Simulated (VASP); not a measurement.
# Be3N2 (P-3m1) in VASP: notebook

Be3N2 is run at these levels: PBEsol; tasks: single point.

Everything below comes from runs of VASP 6.6.1. Logs are shortened: lines on timing, memory, paths and dates and some standing lists are left out, and cuts for length are marked.

**1. The cell of the first run**

The structure is trigonal, space group P-3m1 (No. 164). Conventional cell: a = 2.818 Å, b = 2.818 Å, c = 4.900 Å, α = 90.00°, β = 90.00°, γ = 120.00°. Within 2.7 Å of Be (site symmetry -3m) lie 6 N at 2.05 Å and 6 Be at 2.37 Å. Be (site symmetry 3m) has 4 N at 1.70 to 1.94 Å and 6 Be at 2.19 to 2.37 Å within 2.4 Å. N (site symmetry 3m) has 7 Be at 1.70 to 2.05 Å within 2.3 Å.

**2. Single point, PBEsol (strain +0.0500 x Voigt [0, 0, 1, 0, 0, 0])**

Contents of INCAR:

```
SYSTEM = Be3N2
ALGO     = Normal         ! electronic algorithm
EDIFF    = 1E-7           ! SCF threshold, eV
ENCUT    = 520            ! plane-wave cutoff, eV
GGA      = PS             ! functional
ISIF     = 2              ! what is computed and relaxed
ISMEAR   = 0              ! smearing method
LASPH    = .TRUE.         ! aspherical terms in the spheres
LCHARG   = .FALSE.        ! write CHGCAR
LREAL    = .FALSE.        ! projectors in reciprocal space
LWAVE    = .FALSE.        ! write WAVECAR
NBANDS   = 16             ! bands
NELM     = 100            ! most SCF steps
PREC     = Accurate       ! precision mode
SIGMA    = 0.05           ! smearing width, eV
```

Contents of KPOINTS:

```
k-points
0
G
  9 9 6
  0 0 0
```

Contents of POSCAR:

```
Be3N2
1.0
    2.8177777140      0.0000000000      0.0000000000
   -1.4088888570      2.4402670826      0.0000000000
    0.0000000000      0.0000000000      4.9003731000
Be N
3 2
Direct
    0.0000000000      0.0000000000      0.0000000000
    0.6666666667      0.3333333333      0.6496330000
    0.3333333333      0.6666666667      0.3503670000
    0.3333333333      0.6666666667      0.7470580000
    0.6666666667      0.3333333333      0.2529420000
```

Potentials or basis: VASP PAW PBE potentials, release 64 (Be, N).

On the command line:

```bash
cat potpaw_PBE.64/Be/POTCAR potpaw_PBE.64/N/POTCAR > POTCAR
mpirun -np 1 vasp_std > vasp.out
```

OUTCAR:

```text
SYSTEM = Be3N2
   EDIFF = 1E-7
   ENCUT = 520
   GGA = PS
   ISIF = 2
   ISMEAR = 0
   LASPH = .TRUE.
   LREAL = .FALSE.
   NELM = 100
   PREC = Accurate

 ion  position               nearest neighbor table
   1  0.000  0.000  0.000-   4 2.05   5 2.05   5 2.05   4 2.05   5 2.05   4 2.05   2 2.37   3 2.37
                             3 2.37   2 2.37   2 2.37   3 2.37
   2  0.667  0.333  0.650-   4 1.70   4 1.70   4 1.70   5 1.94   3 2.19   3 2.19   3 2.19   1 2.37
                             1 2.37   1 2.37
   3  0.333  0.667  0.350-   5 1.70   5 1.70   5 1.70   4 1.94   2 2.19   2 2.19   2 2.19   1 2.37
                             1 2.37   1 2.37
   4  0.333  0.667  0.747-   2 1.70   2 1.70   2 1.70   3 1.94   1 2.05   1 2.05   1 2.05
   5  0.667  0.333  0.253-   3 1.70   3 1.70   3 1.70   2 1.94   1 2.05   1 2.05   1 2.05

  LATTYP: Found a hexagonal cell.
 ALAT       =     2.8177777140
 C/A-ratio  =     1.7390914392

  Lattice vectors:

 A1 = (   2.8177777140,   0.0000000000,   0.0000000000)
 A2 = (  -1.4088888570,   2.4402670826,   0.0000000000)
 A3 = (   0.0000000000,   0.0000000000,   4.9003731000)

Analysis of symmetry for initial positions (statically):
=====================================================================
 Subroutine PRICEL returns:
 Original cell was already a primitive cell.

 Routine SETGRP: Setting up the symmetry group for a
 hexagonal supercell.

 Subroutine GETGRP returns: Found 12 space group operations
 (whereof 12 operations were pure point group operations)
 out of a pool of 24 trial point group operations.

The static configuration has the point symmetry D_3d.

Analysis of symmetry for dynamics (positions and initial velocities):
=====================================================================
 Subroutine PRICEL returns:
 Original cell was already a primitive cell.

 Routine SETGRP: Setting up the symmetry group for a
 hexagonal supercell.

 Subroutine GETGRP returns: Found 12 space group operations
 (whereof 12 operations were pure point group operations)
 out of a pool of 24 trial point group operations.

The dynamic configuration has the point symmetry D_3d.

 Subroutine INISYM returns: Found 12 space group operations
 (whereof 12 operations are pure point group operations),
 and found     1 'primitive' translations

----------------------------------------------------------------------------------------

                                     Primitive cell

  volume of cell :      33.6956

  direct lattice vectors                    reciprocal lattice vectors
     2.817777714  0.000000000  0.000000000     0.354889598  0.204895605  0.000000000
    -1.408888857  2.440267083  0.000000000     0.000000000  0.409791210  0.000000000
     0.000000000  0.000000000  4.900373100     0.000000000  0.000000000  0.204066094

  length of vectors
     2.817777714  2.817777714  4.900373100     0.409791210  0.409791210  0.204066094

  position of ions in fractional coordinates (direct lattice)
     0.000000000  0.000000000  0.000000000
     0.666666667  0.333333333  0.649633000
     0.333333333  0.666666667  0.350367000
     0.333333333  0.666666667  0.747058000
     0.666666667  0.333333333  0.252942000

  ion indices of the primitive-cell ions
   primitive index   ion index
                 1           1
                 2           2
                 3           3
                 4           4
                 5           5

----------------------------------------------------------------------------------------

 KPOINTS: k-points

Automatic generation of k-mesh.
 Grid dimensions read from file:
 generate k-points for:    9    9    6

 Generating k-lattice:

  Cartesian coordinates                     Fractional coordinates (reciprocal lattice)
     0.039432178  0.022766178  0.000000000     0.111111111  0.000000000  0.000000000
     0.000000000  0.045532357  0.000000000     0.000000000  0.111111111  0.000000000
     0.000000000  0.000000000  0.034011016     0.000000000  0.000000000  0.166666667

  Length of vectors
     0.045532357  0.045532357  0.034011016

  Shift w.r.t. Gamma in fractional coordinates (k-lattice)
     0.000000000  0.000000000  0.000000000

 Subroutine IBZKPT returns following result:
 ===========================================

 Found     62 irreducible k-points:

 Following reciprocal coordinates:
            Coordinates               Weight
  0.000000  0.000000  0.000000      1.000000
  0.111111  0.000000  0.000000      6.000000
  0.222222  0.000000  0.000000      6.000000
  0.333333 -0.000000  0.000000      6.000000
  0.444444  0.000000  0.000000      6.000000
  0.111111  0.111111  0.000000      6.000000
[... 16 lines left out ...]
  0.222222  0.111111  0.166667     12.000000
 -0.111111  0.333333  0.166667     12.000000
 [... further k-points ...]
   k-points           NKPTS =     62   k-points in BZ     NKDIM =     62   number of bands    NBANDS=     16
   number of dos      NEDOS =    301   number of ions     NIONS =      5
   total plane-waves  NPLWV =  20736
   dimension x,y,z NGX =    24 NGY =   24 NGZ =   36
   dimension x,y,z NGXF=    48 NGYF=   48 NGZF=   72
   ions per type =               3   2
   NGX,Y,Z   is equivalent  to a cutoff of  14.16, 14.16, 12.21 a.u.
   NGXF,Y,Z  is equivalent  to a cutoff of  28.32, 28.32, 24.43 a.u.
 SYSTEM =  Be3N2
   PREC   = accura    normal or accurate (medium, high low for compatibility)
   ISTART =      0    job   : 0-new  1-cont  2-samecut
   ICHARG =      2    charge: 1-file 2-atom 10-const
   ISPIN  =      1    spin polarized calculation?
   LNONCOLLINEAR =      F non collinear calculations
   LSORBIT =      F    spin-orbit coupling
   LASPH  =      T    aspherical Exc in radial PAW
   ENCUT  =  520.0 eV  38.22 Ry    6.18 a.u.   5.24  5.24  9.11*2*pi/ulx,y,z
   NELM   =    100;   NELMIN=  2; NELMDL= -5     # of ELM steps
   EDIFF  = 0.1E-06   stopping-criterion for ELM
   LREAL  =      F    real-space projection
   EDIFFG = 0.1E-05   stopping-criterion for IOM
   NSW    =      0    number of steps for IOM
   IBRION =     -1    ionic relax: 0-MD 1-quasi-New 2-CG
   NFREE  =      0    steps in history (QN), initial steepest desc. (CG)
   ISIF   =      2    stress and relaxation
   ISYM   =      2    0-nonsym 1-usesym 2-fastsym
   POTIM  = 0.5000    time-step for ionic-motion
   TEBEG  =    0.0;   TEEND  =   0.0 temperature during run
   PSTRESS=    0.0 pullay stress
   NELECT =      16.0000    total number of electrons
   NUPDOWN=      -1.0000    fix difference up-down
   EMIN   =  10.00;   EMAX   =-10.00  energy-range for DOS
   EFERMI =   0.00;   METHOD = LEGACY
   ISMEAR =     0;   SIGMA  =   0.05  broadening in eV -4-tet -1-fermi 0-gaus
   EFERMI_NEDOS =   21; number of points for ismear=-14 and -15
   IALGO  =     38    algorithm
   IMIX   =      4    mixing-type and parameters
     AMIX     =   0.40;   BMIX     =  1.00
     AMIX_MAG =   1.60;   BMIX_MAG =  1.00
  volume/ion in A,a.u.               =       6.74        45.48
  Fermi-wavevector in a.u.,A,eV,Ry     =   1.277195  2.413548 22.194178  1.631226
  Thomas-Fermi vector in A             =   2.409808
   LORBIT       =      0    0 simple, 1 ext, 2 COOP (PROOUT), +10 PAW based schemes
   GGA     = PS    functional components
   LHFCALC =     F    Hartree Fock is set to
   AEXX    =    0.0000 exact exchange contribution
   IVDW    =     0    specifies the selected vdW correction
   LEPSILON=     F    determine dielectric tensor
   LRPA    =     F    only Hartree local field effects (RPA)
 non-spin polarized calculation
 Gauss-broadening in eV      SIGMA  =   0.05
  energy-cutoff  :      520.00
  volume of cell :       33.70
 maximum number of plane-waves:       922
 NGX is ok and might be reduce to    24
   NGX = 11   NGY = 11   NGZ = 19

 number of electron      16.0000000 magnetization

 Free energy of the ion-electron system (eV)
  ---------------------------------------------------
  ext. energy  EPLUGINS =         0.00000000
  ---------------------------------------------------
  free energy    TOTEN  =       -33.87669719 eV

  energy without entropy =      -33.87669719  energy(sigma->0) =      -33.87669719

 E-fermi :   6.5288     XC(G=0): -11.6677

 val. band max:        6.2749980201   @ k =   0.0000   0.0000   0.0000
 cond. band min:      10.2580018773   @ k =   0.0000   0.4444   0.3333
 fundamental gap:      3.9830038572
 Fermi energy:         6.5288166350

 k-point     1 :       0.0000    0.0000    0.0000
  band No.  band energies     occupation
      1     -10.2195      2.00000
      2      -8.0081      2.00000
      3      -1.6077      2.00000
      4       5.3745      2.00000
      5       5.3745      2.00000
      6       6.0990      2.00000
[... 8 lines left out ...]
     15      17.7101      0.00000
     16      18.9781      0.00000

 k-point     2 :       0.1111    0.0000    0.0000
  band No.  band energies     occupation
      1     -10.0390      2.00000
      2      -7.8714      2.00000
      3      -1.4046      2.00000
      4       4.3135      2.00000
      5       4.9417      2.00000
      6       5.5240      2.00000
[... 8 lines left out ...]
     15      17.8933      0.00000
     16      18.3317      0.00000

 k-point     3 :       0.2222    0.0000    0.0000
  band No.  band energies     occupation
      1      -9.5164      2.00000
      2      -7.5089      2.00000
      3      -0.8179      2.00000
      4       2.3913      2.00000
      5       3.8782      2.00000
      6       4.1187      2.00000
[... 8 lines left out ...]
     15      18.4604      0.00000
     16      18.5115      0.00000
[... 362 lines left out ...]
 k-point    23 :       0.2222    0.1111    0.1667
  band No.  band energies     occupation
      1      -8.9326      2.00000
      2      -7.4035      2.00000
      3       0.0394      2.00000
      4       1.6777      2.00000
      5       2.2210      2.00000
      6       3.7717      2.00000
[... 8 lines left out ...]
     15      18.1128      0.00000
     16      19.8127      0.00000

 k-point    24 :      -0.1111    0.3333    0.1667
  band No.  band energies     occupation
      1      -8.9432      2.00000
      2      -7.3818      2.00000
      3      -0.0480      2.00000
      4       1.5911      2.00000
      5       2.3785      2.00000
      6       3.6971      2.00000
[... 8 lines left out ...]
     15      18.2743      0.00000
     16      20.0183      0.00000

 [... further k-points ...]

------------------------ aborting loop because EDIFF is reached ----------------------------------------

  FORCE on cell =-STRESS in cart. coord.  units (eV):
  Direction    XX          YY          ZZ          XY          YZ          ZX
  --------------------------------------------------------------------------------------
  -------------------------------------------------------------------------------------
  Total       -1.1405449     -1.1405449     -4.5038465     -0.0000000      0.0000000      0.0000000
  in kB      -54.2312666    -54.2312666   -214.1514019     -0.0000000      0.0000000      0.0000000
  external PRESSURE =    -107.5379783 kB  Pullay stress =       0.0000000 kB

 VOLUME and BASIS-vectors are now :
 -----------------------------------------------------------------------------
  energy-cutoff  :      520.00
  volume of cell :       33.70
      direct lattice vectors                 reciprocal lattice vectors
     2.817777714  0.000000000  0.000000000     0.354889598  0.204895605  0.000000000
    -1.408888857  2.440267083  0.000000000     0.000000000  0.409791210  0.000000000
     0.000000000  0.000000000  4.900373100     0.000000000  0.000000000  0.204066094

 POSITION                                       TOTAL-FORCE (eV/Angst)
 -----------------------------------------------------------------------------------
      0.00000      0.00000      0.00000        -0.000000      0.000000      0.000000
      1.40889      0.81342      3.18344         0.000000     -0.000000      0.271813
     -0.00000      1.62684      1.71693        -0.000000      0.000000     -0.271813
     -0.00000      1.62684      3.66086        -0.000000     -0.000000     -0.042833
      1.40889      0.81342      1.23951         0.000000      0.000000      0.042833
 -----------------------------------------------------------------------------------
    total drift:                                0.000000     -0.000000     -0.000000

  FREE ENERGIE OF THE ION-ELECTRON SYSTEM (eV)
  ---------------------------------------------------
  free  energy   TOTEN  =       -33.8766971949 eV

  energy  without entropy=      -33.8766971949  energy(sigma->0) =      -33.87669719
```

Run time: 54 s. Hardware: 1 thread of Intel Xeon 8259CL, shared host; peak memory 0.16 GiB.

What came out:

* Free energy: -33.8767 eV
* Pressure: -10.8 GPa
* Largest force: 0.272 eV/Å
* Band gap on the k mesh: 3.98 eV (least direct gap 5.55 eV)

Forces in eV/Å, atoms in the order of the input:
```
Be   0.000  0.000  0.000
Be   0.000  0.000  0.272
Be   0.000  0.000 -0.272
N    0.000  0.000 -0.043
N    0.000  0.000  0.043
```

Levels at points of the mesh, in eV from the valence-band top:
```csv
k point,band 5,band 6,band 7,band 8,band 9,band 10,band 11,band 12
"(0.00, 0.00, 0.00)",-0.90,-0.18,0.00,0.00,5.55,7.50,8.83,8.83
"(0.00, 0.00, 0.50)",-0.73,-0.73,-0.15,-0.15,6.97,8.47,8.47,8.62
```

Caveat: the cell differs from its parent crystal (strain +0.0500 x Voigt [0, 0, 1, 0, 0, 0]); the cell stands under tension; the PAW data sets were made with another functional, which shifts forces and pressure a little; an odd mesh through Γ misses points on the zone boundary, where band edges can lie.

**3. Single point, PBEsol (strain +0.0750 x Voigt [0, 0, 1, 0, 0, 0])**

Contents of INCAR:

```
  PREC = Accurate
  ENCUT = 520
  EDIFF = 1E-6
  ISMEAR = 0
  SIGMA = 0.05
  LREAL = F
  LASPH = T
  NELM = 100
  ALGO = Normal
  ISIF = 2
  LWAVE = F
  LCHARG = T
  GGA = PS
  LELF = T
  LVHAR = T
  NBANDS = 16
```

Contents of KPOINTS:

```
regular mesh
0
Gamma
  9 9 6
```

Changes to POSCAR since step 2:

```diff
@@ -4,3 +4,3 @@
    -1.4088888570      2.4402670826      0.0000000000
-    0.0000000000      0.0000000000      4.9003731000
+    0.0000000000      0.0000000000      5.0170486500
 Be N
```

Potentials or basis: VASP PAW PBE potentials, release 64 (Be, N).

On the command line:

```bash
cat potpaw_PBE.64/Be/POTCAR potpaw_PBE.64/N/POTCAR > POTCAR
mpirun -np 1 vasp_std > vasp.out
```

Wall time 52 s (1 thread of Intel Xeon 8259CL, shared host); peak memory 0.17 GiB.

Results (log left out):

- Free energy: -33.7512 eV
- Pressure: -13.8 GPa
- Largest force: 0.470 eV/Å
- Band gap on the k mesh: 3.72 eV (least direct gap 4.96 eV)

Forces in eV/Å, atoms in the order of the input:
```
Be   0.000  0.000  0.000
Be   0.000  0.000  0.470
Be   0.000  0.000 -0.470
N    0.000  0.000 -0.068
N    0.000  0.000  0.068
```

Stress tensor (GPa, compression positive):
```
 -6.37   0.00   0.00
  0.00  -6.37   0.00
  0.00   0.00 -28.74
```

Levels at points of the mesh, in eV from the valence-band top:
| k point | band 4 | band 5 | band 6 | band 7 | band 8 | band 9 | band 10 | band 11 | band 12 | band 13 |
| --- | --- | --- | --- | --- | --- | --- | --- | --- | --- | --- |
| (0.00, 0.00, 0.00) | -0.81 | -0.81 | -0.42 | 0.00 | 0.00 | 4.96 | 7.52 | 8.91 | 8.91 | 10.03 |
| (0.00, 0.00, 0.50) | -4.04 | -0.66 | -0.66 | -0.13 | -0.13 | 6.93 | 8.32 | 8.57 | 8.57 | 8.57 |

Caveat: the cell differs from its parent crystal (strain +0.0750 x Voigt [0, 0, 1, 0, 0, 0]); the cell stands under tension; the PAW data sets were made with another functional, which shifts forces and pressure a little; an odd mesh through Γ misses points on the zone boundary, where band edges can lie.
